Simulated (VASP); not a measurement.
# HfCo (Pm-3m) in VASP: notebook

Runs on HfCo. Level: PBEsol. Tasks: single point.

All numbers are computed with VASP 6.6.1; they aren't measurements. Logs are shortened: lines on timing, memory, paths and dates and some standing lists are left out, and cuts for length are marked.

### 1 The cell of the first run

Symmetry: Pm-3m, No. 221, cubic system. Conventional cell: a = 3.116 Å, b = 3.116 Å, c = 3.116 Å, α = 90.00°, β = 90.00°, γ = 90.00°. Within 3.6 Å of Hf (site symmetry m-3m) lie 8 Co at 2.70 Å and 6 Hf at 3.12 Å. Within 3.6 Å of Co (site symmetry m-3m) lie 8 Hf at 2.70 Å and 6 Co at 3.12 Å.

### 2 Single point, PBEsol, collinear spin, ferromagnetic start

File INCAR:

```
SYSTEM = HfCo
  ALGO = Normal
  EDIFF = 1E-6
  ENCUT = 520
  GGA = PS
  ISIF = 2
  ISMEAR = -1
  ISPIN = 2
  LASPH = .True.
  LCHARG = .False.
  LMAXMIX = 4
  LORBIT = 11
  LREAL = .False.
  LWAVE = .False.
  MAGMOM = 0 1.8
  NBANDS = 20
  NELM = 150
  PREC = Accurate
  SIGMA = 0.1
```

File KPOINTS:

```
k-points
0
Gamma
  7 7 7
  0 0 0
```

File POSCAR:

```
HfCo
1.0
    3.1159766480      0.0000000000      0.0000000000
    0.0000000000      3.1159766480      0.0000000000
    0.0000000000      0.0000000000      3.1159766480
Hf Co
1 1
Direct
    0.5000000000      0.5000000000      0.5000000000
    0.0000000000      0.0000000000      0.0000000000
```

Potentials or basis: VASP PAW PBE potentials, release 64 (Hf_pv, Co).

Started as:

```
cat potpaw_PBE.64/Hf_pv/POTCAR potpaw_PBE.64/Co/POTCAR > POTCAR
mpirun -np 1 vasp_std > vasp.out
```

OUTCAR:

```text
SYSTEM = HfCo
   EDIFF = 1E-6
   ENCUT = 520
   GGA = PS
   ISIF = 2
   ISMEAR = -1
   ISPIN = 2
   LASPH = .True.
   LORBIT = 11
   LREAL = .False.
   NELM = 150
   PREC = Accurate

 ion  position               nearest neighbor table
   1  0.500  0.500  0.500-   2 2.70   2 2.70   2 2.70   2 2.70   2 2.70   2 2.70   2 2.70   2 2.70

   2  0.000  0.000  0.000-   1 2.70   1 2.70   1 2.70   1 2.70   1 2.70   1 2.70   1 2.70   1 2.70

  LATTYP: Found a simple cubic cell.
 ALAT       =     3.1159766480

  Lattice vectors:

 A1 = (   3.1159766480,   0.0000000000,   0.0000000000)
 A2 = (   0.0000000000,   3.1159766480,   0.0000000000)
 A3 = (   0.0000000000,   0.0000000000,   3.1159766480)

Analysis of symmetry for initial positions (statically):
=====================================================================
 Subroutine PRICEL returns:
 Original cell was already a primitive cell.

 Routine SETGRP: Setting up the symmetry group for a
 simple cubic supercell.

 Subroutine GETGRP returns: Found 48 space group operations
 (whereof 48 operations were pure point group operations)
 out of a pool of 48 trial point group operations.

The static configuration has the point symmetry O_h .

Analysis of symmetry for dynamics (positions and initial velocities):
=====================================================================
 Subroutine PRICEL returns:
 Original cell was already a primitive cell.

 Routine SETGRP: Setting up the symmetry group for a
 simple cubic supercell.

 Subroutine GETGRP returns: Found 48 space group operations
 (whereof 48 operations were pure point group operations)
 out of a pool of 48 trial point group operations.

The dynamic configuration has the point symmetry O_h .

Analysis of structural, dynamic, and magnetic symmetry:
=====================================================================
 Subroutine PRICEL returns:
 Original cell was already a primitive cell.

 Routine SETGRP: Setting up the symmetry group for a
 simple cubic supercell.

 Subroutine GETGRP returns: Found 48 space group operations
 (whereof 48 operations were pure point group operations)
 out of a pool of 48 trial point group operations.

The overall configuration has the point symmetry O_h .

 Subroutine INISYM returns: Found 48 space group operations
 (whereof 48 operations are pure point group operations),
 and found     1 'primitive' translations

----------------------------------------------------------------------------------------

                                     Primitive cell

  volume of cell :      30.2540

  direct lattice vectors                    reciprocal lattice vectors
     3.115976648  0.000000000  0.000000000     0.320926667  0.000000000  0.000000000
     0.000000000  3.115976648  0.000000000     0.000000000  0.320926667  0.000000000
     0.000000000  0.000000000  3.115976648     0.000000000  0.000000000  0.320926667

  length of vectors
     3.115976648  3.115976648  3.115976648     0.320926667  0.320926667  0.320926667

  position of ions in fractional coordinates (direct lattice)
     0.500000000  0.500000000  0.500000000
     0.000000000  0.000000000  0.000000000

  ion indices of the primitive-cell ions
   primitive index   ion index
                 1           1
                 2           2

----------------------------------------------------------------------------------------

 KPOINTS: k-points

Automatic generation of k-mesh.
 Grid dimensions read from file:
 generate k-points for:    7    7    7

 Generating k-lattice:

  Cartesian coordinates                     Fractional coordinates (reciprocal lattice)
     0.045846667  0.000000000  0.000000000     0.142857143  0.000000000  0.000000000
     0.000000000  0.045846667  0.000000000     0.000000000  0.142857143  0.000000000
     0.000000000  0.000000000  0.045846667     0.000000000  0.000000000  0.142857143

  Length of vectors
     0.045846667  0.045846667  0.045846667

  Shift w.r.t. Gamma in fractional coordinates (k-lattice)
     0.000000000  0.000000000  0.000000000

 Subroutine IBZKPT returns following result:
 ===========================================

 Found     20 irreducible k-points:

 Following reciprocal coordinates:
            Coordinates               Weight
  0.000000  0.000000  0.000000      1.000000
  0.142857  0.000000  0.000000      6.000000
  0.285714  0.000000  0.000000      6.000000
  0.428571  0.000000  0.000000      6.000000
  0.142857  0.142857  0.000000     12.000000
  0.285714  0.142857  0.000000     24.000000
[... 12 lines left out ...]
  0.428571  0.428571  0.285714     24.000000
  0.428571  0.428571  0.428571      8.000000
   k-points           NKPTS =     20   k-points in BZ     NKDIM =     20   number of bands    NBANDS=     20
   number of dos      NEDOS =    301   number of ions     NIONS =      2
   total plane-waves  NPLWV =  13824
   dimension x,y,z NGX =    24 NGY =   24 NGZ =   24
   dimension x,y,z NGXF=    48 NGYF=   48 NGZF=   48
   ions per type =               1   1
   NGX,Y,Z   is equivalent  to a cutoff of  12.80, 12.80, 12.80 a.u.
   NGXF,Y,Z  is equivalent  to a cutoff of  25.61, 25.61, 25.61 a.u.
 SYSTEM =  HfCo
   PREC   = accura    normal or accurate (medium, high low for compatibility)
   ISTART =      0    job   : 0-new  1-cont  2-samecut
   ICHARG =      2    charge: 1-file 2-atom 10-const
   ISPIN  =      2    spin polarized calculation?
   LNONCOLLINEAR =      F non collinear calculations
   LSORBIT =      F    spin-orbit coupling
   LASPH  =      T    aspherical Exc in radial PAW
   ENCUT  =  520.0 eV  38.22 Ry    6.18 a.u.   5.79  5.79  5.79*2*pi/ulx,y,z
   NELM   =    150;   NELMIN=  2; NELMDL= -5     # of ELM steps
   EDIFF  = 0.1E-05   stopping-criterion for ELM
   LREAL  =      F    real-space projection
   EDIFFG = 0.1E-04   stopping-criterion for IOM
   NSW    =      0    number of steps for IOM
   IBRION =     -1    ionic relax: 0-MD 1-quasi-New 2-CG
   NFREE  =      0    steps in history (QN), initial steepest desc. (CG)
   ISIF   =      2    stress and relaxation
   ISYM   =      2    0-nonsym 1-usesym 2-fastsym
   POTIM  = 0.5000    time-step for ionic-motion
   TEBEG  =    0.0;   TEEND  =   0.0 temperature during run
   PSTRESS=    0.0 pullay stress
   NELECT =      19.0000    total number of electrons
   NUPDOWN=      -1.0000    fix difference up-down
   EMIN   =  10.00;   EMAX   =-10.00  energy-range for DOS
   EFERMI =   0.00;   METHOD = LEGACY
   ISMEAR =    -1;   SIGMA  =   0.10  broadening in eV -4-tet -1-fermi 0-gaus
   EFERMI_NEDOS =   21; number of points for ismear=-14 and -15
   IALGO  =     38    algorithm
   IMIX   =      4    mixing-type and parameters
     AMIX     =   0.40;   BMIX     =  1.00
     AMIX_MAG =   1.60;   BMIX_MAG =  1.00
  volume/ion in A,a.u.               =      15.13       102.08
  Fermi-wavevector in a.u.,A,eV,Ry     =   1.401948  2.649297 26.741674  1.965458
  Thomas-Fermi vector in A             =   2.524758
   LORBIT       =     11    0 simple, 1 ext, 2 COOP (PROOUT), +10 PAW based schemes
   GGA     = PS    functional components
   LHFCALC =     F    Hartree Fock is set to
   AEXX    =    0.0000 exact exchange contribution
   IVDW    =     0    specifies the selected vdW correction
   LEPSILON=     F    determine dielectric tensor
   LRPA    =     F    only Hartree local field effects (RPA)
 spin polarized calculation
  energy-cutoff  :      520.00
  volume of cell :       30.25
 maximum number of plane-waves:       829
 NGX is ok and might be reduce to    24
   NGX = 11   NGY = 11   NGZ = 11

 number of electron      19.0000006 magnetization       0.2331537

 number of electron      19.0000003 magnetization      -0.5443951

 Free energy of the ion-electron system (eV)
  ---------------------------------------------------
  ext. energy  EPLUGINS =         0.00000000
  ---------------------------------------------------
  free energy    TOTEN  =       -19.08842560 eV

  energy without entropy =      -19.02564119  energy(sigma->0) =      -19.05703339

 E-fermi :   7.4311     XC(G=0): -12.6152

 val. band max:        7.3756428906   @ k =   0.4286   0.4286   0.2857
 cond. band min:       7.4379295340   @ k =   0.4286   0.1429   0.0000
 fundamental gap:      0.0622866434
 Fermi energy:         7.4311315921

 spin component 1

 k-point     1 :       0.0000    0.0000    0.0000
  band No.  band energies     occupation
      1     -22.8546      1.00000
      2     -22.8546      1.00000
      3     -22.8546      1.00000
      4      -0.9485      1.00000
      5       3.6094      1.00000
      6       3.6094      1.00000
[... 12 lines left out ...]
     19      23.8678      0.00000
     20      25.0016      0.00000

 k-point     2 :       0.1429    0.0000    0.0000
  band No.  band energies     occupation
      1     -22.9621      1.00000
      2     -22.8466      1.00000
      3     -22.8466      1.00000
      4      -0.5008      1.00000
      5       3.8185      1.00000
      6       3.8568      1.00000
[... 12 lines left out ...]
     19      22.4500      0.00000
     20      24.2816      0.00000

 k-point     3 :       0.2857    0.0000    0.0000
  band No.  band energies     occupation
      1     -23.1964      1.00000
      2     -22.8285      1.00000
      3     -22.8285      1.00000
      4       0.6933      1.00000
      5       4.2879      1.00000
      6       4.4122      1.00000
[... 12 lines left out ...]
     19      20.6127      0.00000
     20      23.8602      0.00000

 k-point     4 :       0.4286    0.0000    0.0000
  band No.  band energies     occupation
      1     -23.3775      1.00000
      2     -22.8140      1.00000
      3     -22.8140      1.00000
      4       2.2000      1.00000
      5       4.0928      1.00000
      6       5.2230      1.00000
[... 334 lines left out ...]
     19      20.4344      0.00000
     20      21.8026      0.00000

 k-point    19 :       0.4286    0.4286    0.2857
  band No.  band energies     occupation
      1     -23.2662      1.00000
      2     -23.2640      1.00000
      3     -23.0789      1.00000
      4       3.8031      1.00000
      5       4.7411      1.00000
      6       4.9946      1.00000
[... 12 lines left out ...]
     19      21.1954      0.00000
     20      22.3356      0.00000

 k-point    20 :       0.4286    0.4286    0.4286
  band No.  band energies     occupation
      1     -23.2470      1.00000
      2     -23.2455      1.00000
      3     -23.2455      1.00000
      4       4.5035      1.00000
      5       4.8573      1.00000
      6       4.8573      1.00000
[... 12 lines left out ...]
     19      20.5028      0.00000
     20      22.0174      0.00000
 Fermi energy:         7.4311315921

 spin component 2

 k-point     1 :       0.0000    0.0000    0.0000
  band No.  band energies     occupation
      1     -22.8331      1.00000
      2     -22.8331      1.00000
      3     -22.8331      1.00000
      4      -0.9506      1.00000
      5       3.2728      1.00000
      6       3.2728      1.00000
[... 12 lines left out ...]
     19      23.7710      0.00000
     20      24.8753      0.00000

 k-point     2 :       0.1429    0.0000    0.0000
  band No.  band energies     occupation
      1     -22.9401      1.00000
      2     -22.8251      1.00000
      3     -22.8251      1.00000
      4      -0.5033      1.00000
      5       3.4608      1.00000
      6       3.5055      1.00000
[... 12 lines left out ...]
     19      22.3578      0.00000
     20      24.1818      0.00000

 k-point     3 :       0.2857    0.0000    0.0000
  band No.  band energies     occupation
      1     -23.1732      1.00000
      2     -22.8071      1.00000
      3     -22.8071      1.00000
      4       0.6933      1.00000
      5       3.9405      1.00000
      6       3.9765      1.00000
[... 12 lines left out ...]
     19      20.4594      0.00000
     20      23.7903      0.00000

 k-point     4 :       0.4286    0.0000    0.0000
  band No.  band energies     occupation
      1     -23.3535      1.00000
      2     -22.7926      1.00000
      3     -22.7926      1.00000
      4       2.2167      1.00000
      5       3.8662      1.00000
      6       4.5888      1.00000
[... 337 lines left out ...]
 k-point    19 :       0.4286    0.4286    0.2857
  band No.  band energies     occupation
      1     -23.2422      1.00000
      2     -23.2400      1.00000
      3     -23.0558      1.00000
      4       3.6820      1.00000
      5       4.4721      1.00000
      6       4.7658      1.00000
[... 12 lines left out ...]
     19      21.1738      0.00000
     20      22.3371      0.00000

 k-point    20 :       0.4286    0.4286    0.4286
  band No.  band energies     occupation
      1     -23.2230      1.00000
      2     -23.2215      1.00000
      3     -23.2215      1.00000
      4       4.4290      1.00000
      5       4.7539      1.00000
      6       4.7539      1.00000
[... 12 lines left out ...]
     19      20.5215      0.00000
     20      21.9779      0.00000

------------------------ aborting loop because EDIFF is reached ----------------------------------------

  FORCE on cell =-STRESS in cart. coord.  units (eV):
  Direction    XX          YY          ZZ          XY          YZ          ZX
  --------------------------------------------------------------------------------------
  -------------------------------------------------------------------------------------
  Total       -0.1986258     -0.1986258     -0.1986258      0.0000000      0.0000000      0.0000000
  in kB      -10.5187403    -10.5187403    -10.5187403      0.0000000      0.0000000      0.0000000
  external PRESSURE =     -10.5187403 kB  Pullay stress =       0.0000000 kB

 VOLUME and BASIS-vectors are now :
 -----------------------------------------------------------------------------
  energy-cutoff  :      520.00
  volume of cell :       30.25
      direct lattice vectors                 reciprocal lattice vectors
     3.115976648  0.000000000  0.000000000     0.320926667  0.000000000  0.000000000
     0.000000000  3.115976648  0.000000000     0.000000000  0.320926667  0.000000000
     0.000000000  0.000000000  3.115976648     0.000000000  0.000000000  0.320926667

 POSITION                                       TOTAL-FORCE (eV/Angst)
 -----------------------------------------------------------------------------------
      1.55799      1.55799      1.55799         0.000000      0.000000      0.000000
      0.00000      0.00000      0.00000         0.000000      0.000000      0.000000
 -----------------------------------------------------------------------------------
    total drift:                                0.000000      0.000000     -0.000000

  FREE ENERGIE OF THE ION-ELECTRON SYSTEM (eV)
  ---------------------------------------------------
  free  energy   TOTEN  =       -19.0884255973 eV

  energy  without entropy=      -19.0256411883  energy(sigma->0) =      -19.05703339

 total charge

# of ion       s       p       d       tot
------------------------------------------
    1        0.408   6.533   1.611   8.551
    2        0.527   0.435   7.380   8.342
--------------------------------------------------
tot          0.935   6.968   8.990  16.893

 magnetization (x)

# of ion       s       p       d       tot
------------------------------------------
    1        0.001   0.019   0.037   0.057
    2       -0.025  -0.000  -0.593  -0.618
--------------------------------------------------
tot         -0.024   0.019  -0.556  -0.561
```

Wall time 12 s (1 thread of Intel Xeon 6975P-C (Granite Rapids), shared host); peak memory 0.16 GiB.

Results:

| Quantity | Value |
| --- | --- |
| Free energy | -19.0884 eV |
| Pressure | -1.1 GPa |
| Net moment | -0.54 μB per cell |
| Site moments | Hf +0.06; Co -0.62 μB |
| Valence electrons inside the program's atomic spheres | Hf 8.55; Co 8.34 |

Caveat: the PAW data sets were made with another functional, which shifts forces and pressure a little; spin-orbit coupling is left out, which moves the levels of the heavy elements.

(Part 1 of 2 ends here.)
